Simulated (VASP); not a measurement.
Here is a VASP 6.6.1 calculation.

Contents of POSCAR:

```
CaC2
1.0
    3.8759434521      0.0000000000      0.0000000000
   -1.9379717260      3.3566654931      0.0000000000
    0.0000000000      0.0000000000     11.6051699329
Ca C
3 6
Direct
    0.0000000000      0.0000000000      0.0000000000
    0.6666666667      0.3333333333      0.3333333333
    0.3333333333      0.6666666667      0.6666666667
    0.6666666667      0.3333333333      0.8861923461
    0.6666666667      0.3333333333      0.7804743206
    0.3333333333      0.6666666667      0.2195256794
    0.3333333333      0.6666666667      0.1138076539
    0.0000000000      0.0000000000      0.5528590128
    0.0000000000      0.0000000000      0.4471409872
```

INCAR.step1

```
SYSTEM = CaC2
PREC = Accurate ; ENCUT = 660
ISMEAR = 0 ; SIGMA = 0.02
LREAL = .False. ; LASPH = .True.
NELM = 120 ; NBANDS = 37
GGA = PE ; ALGO = Normal
EDIFF = 1E-5 ; LWAVE = .True.
LCHARG = .False. ; GGA_COMPAT = .False.
```

The input INCAR.step2:

```
SYSTEM = CaC2
PREC = Accurate ; ENCUT = 660
EDIFF = 1E-6 ; ISMEAR = 0
SIGMA = 0.02 ; LREAL = .False.
LASPH = .True. ; NELM = 120
ALGO = Normal ; ISIF = 2
LWAVE = .False. ; LCHARG = .False.
METAGGA = R2SCAN ; LMIXTAU = .True.
NBANDS = 37 ; ISTART = 1
GGA_COMPAT = .False.
```

File KPOINTS:

```
Automatic mesh
0
Gamma
  9 9 2
  0 0 0
```

Potentials or basis: VASP PAW PBE potentials, release 64 (Ca_sv, C).

Command:

```sh
$ cat potpaw_PBE.64/Ca_sv/POTCAR potpaw_PBE.64/C/POTCAR > POTCAR
$ cp INCAR.step1 INCAR
$ mpirun -np 1 vasp_std > vasp.out
$ cp INCAR.step2 INCAR
$ mpirun -np 1 vasp_std > vasp.out
```

**Question.** Estimate the pressure.

**Answer.** 2.7 GPa.

**Question.** Estimate the largest force.

**Answer.** 1.789 eV/Å.

**Question.** Estimate the band gap on the k mesh.

**Answer.** 3.21 eV.

Forces in eV/Å, atoms in the order of the input:
```
Ca   0.000  0.000  0.000
Ca   0.000  0.000  0.000
Ca   0.000  0.000  0.000
C    0.000  0.000  1.789
C    0.000  0.000 -1.789
C    0.000  0.000  1.789
C    0.000  0.000 -1.789
C    0.000  0.000  1.789
C    0.000  0.000 -1.789
```

Caveat: the cell differs from its parent crystal (uniaxial strain along c: -1.5 %); the stress differs along the axes, from -0 to 8 GPa; the PAW data sets were made with another functional, which shifts forces and pressure a little. A k mesh can miss the band edges.

Timing: the r2SCAN single point behind this (9 atoms in its input) needed 12 min of wall time on one MPI rank of virtual AMD Turin. The host was shared, so the time is rough.
